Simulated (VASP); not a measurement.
# YSb (Fm-3m) in VASP: further runs, part 2 of 2

VASP 6.6.1.

## (3) Relaxation of cell and atoms, PBEsol

File INCAR:

```
SYSTEM = YSb
  PREC = Accurate
  ENCUT = 500
  EDIFF = 1E-7
  ISMEAR = 0
  SIGMA = 0.1
  LREAL = .FALSE.
  LASPH = .TRUE.
  NELM = 120
  ALGO = Normal
  ISIF = 3
  LWAVE = .FALSE.
  LCHARG = .FALSE.
  GGA = PS
  IBRION = 2
  NSW = 100
  EDIFFG = -0.002
  GGA_COMPAT = .FALSE.
  NELMIN = 4
```

File KPOINTS:

```
Automatic mesh
0
G
  12 12 12
  0 0 0
```

File POSCAR:

```
YSb
1.0
    0.0000000000      3.0950000000      3.0950000000
    3.0950000000      0.0000000000      3.0950000000
    3.0950000000      3.0950000000      0.0000000000
Y Sb
1 1
Direct
    0.5000000000      0.5000000000      0.5000000000
    0.0000000000      0.0000000000      0.0000000000
```

Potentials or basis: VASP PAW PBE potentials, release 64 (Y_sv, Sb).

On the command line:

```
cat potpaw_PBE.64/Y_sv/POTCAR potpaw_PBE.64/Sb/POTCAR > POTCAR
mpirun -np 1 vasp_std > vasp.out
```

OUTCAR:

```text
SYSTEM = YSb
   PREC = Accurate
   ENCUT = 500
   EDIFF = 1E-7
   ISMEAR = 0
   LREAL = .FALSE.
   LASPH = .TRUE.
   NELM = 120
   ISIF = 3
   GGA = PS
   IBRION = 2
   NSW = 100
   EDIFFG = -0.002
   NELMIN = 4

 ion  position               nearest neighbor table
   1  0.500  0.500  0.500-   2 3.10   2 3.10   2 3.10   2 3.10   2 3.10   2 3.10
   2  0.000  0.000  0.000-   1 3.10   1 3.10   1 3.10   1 3.10   1 3.10   1 3.10

  LATTYP: Found a face centered cubic cell.
 ALAT       =     6.1900000000

  Lattice vectors:

 A1 = (   0.0000000000,   3.0950000000,   3.0950000000)
 A2 = (   3.0950000000,   0.0000000000,   3.0950000000)
 A3 = (   3.0950000000,   3.0950000000,   0.0000000000)

Analysis of symmetry for initial positions (statically):
=====================================================================
 Subroutine PRICEL returns:
 Original cell was already a primitive cell.

 Routine SETGRP: Setting up the symmetry group for a
 face centered cubic supercell.

 Subroutine GETGRP returns: Found 48 space group operations
 (whereof 48 operations were pure point group operations)
 out of a pool of 48 trial point group operations.

The static configuration has the point symmetry O_h .

Analysis of symmetry for dynamics (positions and initial velocities):
=====================================================================
 Subroutine PRICEL returns:
 Original cell was already a primitive cell.

 Routine SETGRP: Setting up the symmetry group for a
 face centered cubic supercell.

 Subroutine GETGRP returns: Found 48 space group operations
 (whereof 48 operations were pure point group operations)
 out of a pool of 48 trial point group operations.

The dynamic configuration has the point symmetry O_h .

 Subroutine INISYM returns: Found 48 space group operations
 (whereof 48 operations are pure point group operations),
 and found     1 'primitive' translations

----------------------------------------------------------------------------------------

[... 125 lines left out ...]
 Gauss-broadening in eV      SIGMA  =   0.10
  energy-cutoff  :      500.00
  volume of cell :       59.29
 maximum number of plane-waves:      1540
   NGX = 15   NGY = 15   NGZ = 15

--------------------------------------- Ionic step        1  -------------------------------------------

 number of electron      15.9999999 magnetization

 Free energy of the ion-electron system (eV)
  ---------------------------------------------------
  ext. energy  EPLUGINS =         0.00000000
  ---------------------------------------------------
  free energy    TOTEN  =       -13.76639113 eV

  energy without entropy =      -13.76515800  energy(sigma->0) =      -13.76577457

------------------------ aborting loop because EDIFF is reached ----------------------------------------

  FORCE on cell =-STRESS in cart. coord.  units (eV):
  Direction    XX          YY          ZZ          XY          YZ          ZX
  --------------------------------------------------------------------------------------
  -------------------------------------------------------------------------------------
  Total       -0.7768194     -0.7768194     -0.7768194      0.0000000      0.0000000     -0.0000000
  in kB      -20.9903010    -20.9903010    -20.9903010      0.0000000      0.0000000     -0.0000000
  external PRESSURE =     -20.9903010 kB  Pullay stress =       0.0000000 kB
[... 23 lines left out ...]
--------------------------------------- Ionic step        2  -------------------------------------------

 number of electron      16.0000001 magnetization

 E-fermi :   5.4226     XC(G=0): -10.0337

 val. band max:        5.3961515660   @ k =   0.0833   0.0000   0.0000
 cond. band min:       5.5074066497   @ k =   0.4167   0.3333   0.0000
 fundamental gap:      0.1112550838
 Fermi energy:         5.4226370667

 k-point     1 :       0.0000    0.0000    0.0000
  band No.  band energies     occupation
      1     -37.1352      2.00000
      2     -17.1385      2.00000
      3     -17.1385      2.00000
      4     -17.1385      2.00000
      5      -4.6276      2.00000
      6       6.3004      0.00000
      7       6.3004      0.00000
      8       6.3004      0.00000
      9       6.5084      0.00000
     10       6.5084      0.00000
     11       6.5084      0.00000
     12       7.2121      0.00000
[... 380 lines left out ...]
--------------------------------------- Ionic step        3  -------------------------------------------

 number of electron      16.0000000 magnetization

 Free energy of the ion-electron system (eV)
  ---------------------------------------------------
  ext. energy  EPLUGINS =         0.00000000
  ---------------------------------------------------
  free energy    TOTEN  =       -13.77995816 eV

  energy without entropy =      -13.77857634  energy(sigma->0) =      -13.77926725

 E-fermi :   5.2549     XC(G=0):  -9.9380

 val. band max:        5.2298624259   @ k =   0.5000   0.4167   0.0000
 cond. band min:       5.3450779872   @ k =   0.4167   0.3333   0.0000
 fundamental gap:      0.1152155612
 Fermi energy:         5.2548945189

 k-point     1 :       0.0000    0.0000    0.0000
  band No.  band energies     occupation
      1     -37.3994      2.00000
      2     -17.3938      2.00000
      3     -17.3938      2.00000
      4     -17.3938      2.00000
      5      -4.7216      2.00000
      6       6.0768      0.00000
      7       6.0768      0.00000
      8       6.0768      0.00000
      9       6.3321      0.00000
     10       6.3321      0.00000
     11       6.3321      0.00000
     12       7.0023      0.00000
[... 374 lines left out ...]
  FREE ENERGIE OF THE ION-ELECTRON SYSTEM (eV)
  ---------------------------------------------------
  free  energy   TOTEN  =       -13.7799581602 eV

  energy  without entropy=      -13.7785763429  energy(sigma->0) =      -13.77926725

 reached required accuracy - stopping structural energy minimisation
```

CONTCAR:

```text
YSb
   1.00000000000000
    -0.0000000000000000    3.0596358825543954    3.0596358825543954
     3.0596358825543954    0.0000000000000000    3.0596358825543954
     3.0596358825543954    3.0596358825543954   -0.0000000000000000
  Y               Sb
     1     1
Direct
     0.5000000000000000    0.5000000000000000    0.5000000000000000
     0.0000000000000000    0.0000000000000000    0.0000000000000000

  0.00000000E+00  0.00000000E+00  0.00000000E+00
  0.00000000E+00  0.00000000E+00  0.00000000E+00
```

Wall time 94 s (1 thread of Intel Xeon 8481C, shared host); peak memory 0.24 GiB.

What came out:

```yaml
Free_energy: -13.7800 eV
Relaxed_volume: 28.64 Å³/atom
Relaxed_cell: a = 4.327 Å, b = 4.327 Å, c = 4.327 Å, α = 60.00°, β = 60.00°, γ = 60.00°
Space_group_after_relaxing_to_0.1_Å: Fm-3m (No. 225)
Energy_gained_by_relaxing: 6.8 meV/atom
Ionic_steps: 3
Pressure_after_relaxing: 0.0 GPa
Band_gap_on_the_k_mesh: zero (bands 8 and 9 overlap by 1.36 eV)
```

Step by step:
```csv
step,energy change (eV),largest force (eV/Å),pressure (GPa),volume (Å³)
1,0.0000,0.0000,-2.10,59.29
2,-0.0077,0.0000,1.51,56.02
3,-0.0136,0.0000,0.00,57.28
```

Final structure:
```
CELL_PARAMETERS angstrom
0.00000 3.05964 3.05964
3.05964 0.00000 3.05964
3.05964 3.05964 0.00000
ATOMIC_POSITIONS crystal
Y 0.50000 0.50000 0.50000
Sb 0.00000 0.00000 0.00000
```

Caveat: the PAW data sets were made with another functional, which shifts forces and pressure a little; spin-orbit coupling is left out, which moves the levels of the heavy elements.

## (4) Single point, PBEsol

This run uses another cell than the first one, of 28.61 Å³/atom.

File INCAR:

```
ALGO = Normal
EDIFF = 1E-6
ENCUT = 500
GGA = PS
GGA_COMPAT = False
ISIF = 2
ISMEAR = 0
LASPH = True
LCHARG = False
LREAL = False
LWAVE = False
NBANDS = 15
NELM = 120
PREC = Accurate
SIGMA = 0.1
```

File KPOINTS:

```
k-points
0
Gamma
  12 12 12
```

File POSCAR:

```
YSb
1.0
    0.0000000000      3.0585135452      3.0585135452
    3.0585135452      0.0000000000      3.0585135452
    3.0585135452      3.0585135452      0.0000000000
Y Sb
1 1
Direct
    0.5000000000      0.5000000000      0.5000000000
    0.0000000000      0.0000000000      0.0000000000
```

Potentials or basis: VASP PAW PBE potentials, release 64 (Y_sv, Sb).

On the command line:

```
cat potpaw_PBE.64/Y_sv/POTCAR potpaw_PBE.64/Sb/POTCAR > POTCAR
mpirun -np 1 vasp_std > vasp.out
```

OUTCAR:

```text
EDIFF = 1E-6
   ENCUT = 500
   GGA = PS
   ISIF = 2
   ISMEAR = 0
   LASPH = True
   LREAL = False
   NELM = 120
   PREC = Accurate

 ion  position               nearest neighbor table
   1  0.500  0.500  0.500-   2 3.06   2 3.06   2 3.06   2 3.06   2 3.06   2 3.06
   2  0.000  0.000  0.000-   1 3.06   1 3.06   1 3.06   1 3.06   1 3.06   1 3.06

  LATTYP: Found a face centered cubic cell.
 ALAT       =     6.1170270904

  Lattice vectors:

 A1 = (   0.0000000000,   3.0585135452,   3.0585135452)
 A2 = (   3.0585135452,   0.0000000000,   3.0585135452)
 A3 = (   3.0585135452,   3.0585135452,   0.0000000000)

Analysis of symmetry for initial positions (statically):
=====================================================================
 Subroutine PRICEL returns:
 Original cell was already a primitive cell.

 Routine SETGRP: Setting up the symmetry group for a
 face centered cubic supercell.

 Subroutine GETGRP returns: Found 48 space group operations
 (whereof 48 operations were pure point group operations)
 out of a pool of 48 trial point group operations.

The static configuration has the point symmetry O_h .

Analysis of symmetry for dynamics (positions and initial velocities):
[... 177 lines left out ...]
     10       6.3407      0.00000
     11       6.3407      0.00000
     12       7.0126      0.00000
     13       7.0126      0.00000
     14       9.4422      0.00000
[... 401 lines left out ...]
      2     -17.4888      2.00000
      3     -17.4085      2.00000
      4     -17.3908      2.00000
      5      -3.1844      2.00000
      6       1.3246      2.00000
      7       3.2025      2.00000
      8       3.5326      2.00000
      9       7.7790      0.00000
     10       8.1049      0.00000
     11       8.1827      0.00000
     12       9.8113      0.00000
     13      10.3920      0.00000
     14      11.0041      0.00000
     15      13.2813      0.00000

 [... further k-points ...]

------------------------ aborting loop because EDIFF is reached ----------------------------------------

  FORCE on cell =-STRESS in cart. coord.  units (eV):
  Direction    XX          YY          ZZ          XY          YZ          ZX
  --------------------------------------------------------------------------------------
  -------------------------------------------------------------------------------------
  Total        0.0235029      0.0235029      0.0235029      0.0000000      0.0000000     -0.0000000
  in kB        0.6580670      0.6580670      0.6580670      0.0000000      0.0000000     -0.0000000
  external PRESSURE =       0.6580670 kB  Pullay stress =       0.0000000 kB

 VOLUME and BASIS-vectors are now :
 -----------------------------------------------------------------------------
  energy-cutoff  :      500.00
  volume of cell :       57.22
      direct lattice vectors                 reciprocal lattice vectors
     0.000000000  3.058513545  3.058513545    -0.163478105  0.163478105  0.163478105
     3.058513545  0.000000000  3.058513545     0.163478105 -0.163478105  0.163478105
     3.058513545  3.058513545  0.000000000     0.163478105  0.163478105 -0.163478105

 POSITION                                       TOTAL-FORCE (eV/Angst)
 -----------------------------------------------------------------------------------
      3.05851      3.05851      3.05851        -0.000000     -0.000000     -0.000000
      0.00000      0.00000      0.00000         0.000000      0.000000      0.000000
 -----------------------------------------------------------------------------------
    total drift:                               -0.000000     -0.000000      0.000000

  FREE ENERGIE OF THE ION-ELECTRON SYSTEM (eV)
  ---------------------------------------------------
  free  energy   TOTEN  =       -13.7798349444 eV

  energy  without entropy=      -13.7784476710  energy(sigma->0) =      -13.77914131
```

Wall time 74 s (1 thread of Intel Xeon 8481C, shared host); peak memory 0.23 GiB.

Results:

| Property | Result |
| --- | --- |
| Free energy | -13.7798 eV |
| Pressure | 0.1 GPa |
| Band gap on the k mesh | zero (bands 8 and 9 overlap by 1.36 eV) |

Caveat: the PAW data sets were made with another functional, which shifts forces and pressure a little; spin-orbit coupling is left out, which moves the levels of the heavy elements.

## (5) Summary

| task | spin | cell | k mesh | gap on the mesh (eV) | pressure (GPa) |
| --- | --- | --- | --- | --- | --- |
| single point | collinear | a = 4.377 Å, angles 60.0°, 2 atoms | 6 × 6 × 6 | none | -2.1 |
| relaxation of cell and atoms | off | relaxed from a = 4.377 Å, angles 60.0°, 2 atoms | 12 × 12 × 12 | none | 0.0 |
| single point | off | a = 4.325 Å, angles 60.0°, 2 atoms | 12 × 12 × 12 | none | 0.1 |

Alike in all rows: level PBEsol; potentials or basis VASP PAW PBE potentials, release 64 (Y_sv, Sb); cutoff (eV) 500; smearing gaussian 0.1 eV.

Caveats: the PAW data sets were made with another functional, which shifts forces and pressure a little; spin-orbit coupling is left out, which moves the levels of the heavy elements.

Absolute energies hang on the potentials; compare differences alone.

The gap in the log of VASP goes by the Fermi energy; the results here count the filled bands.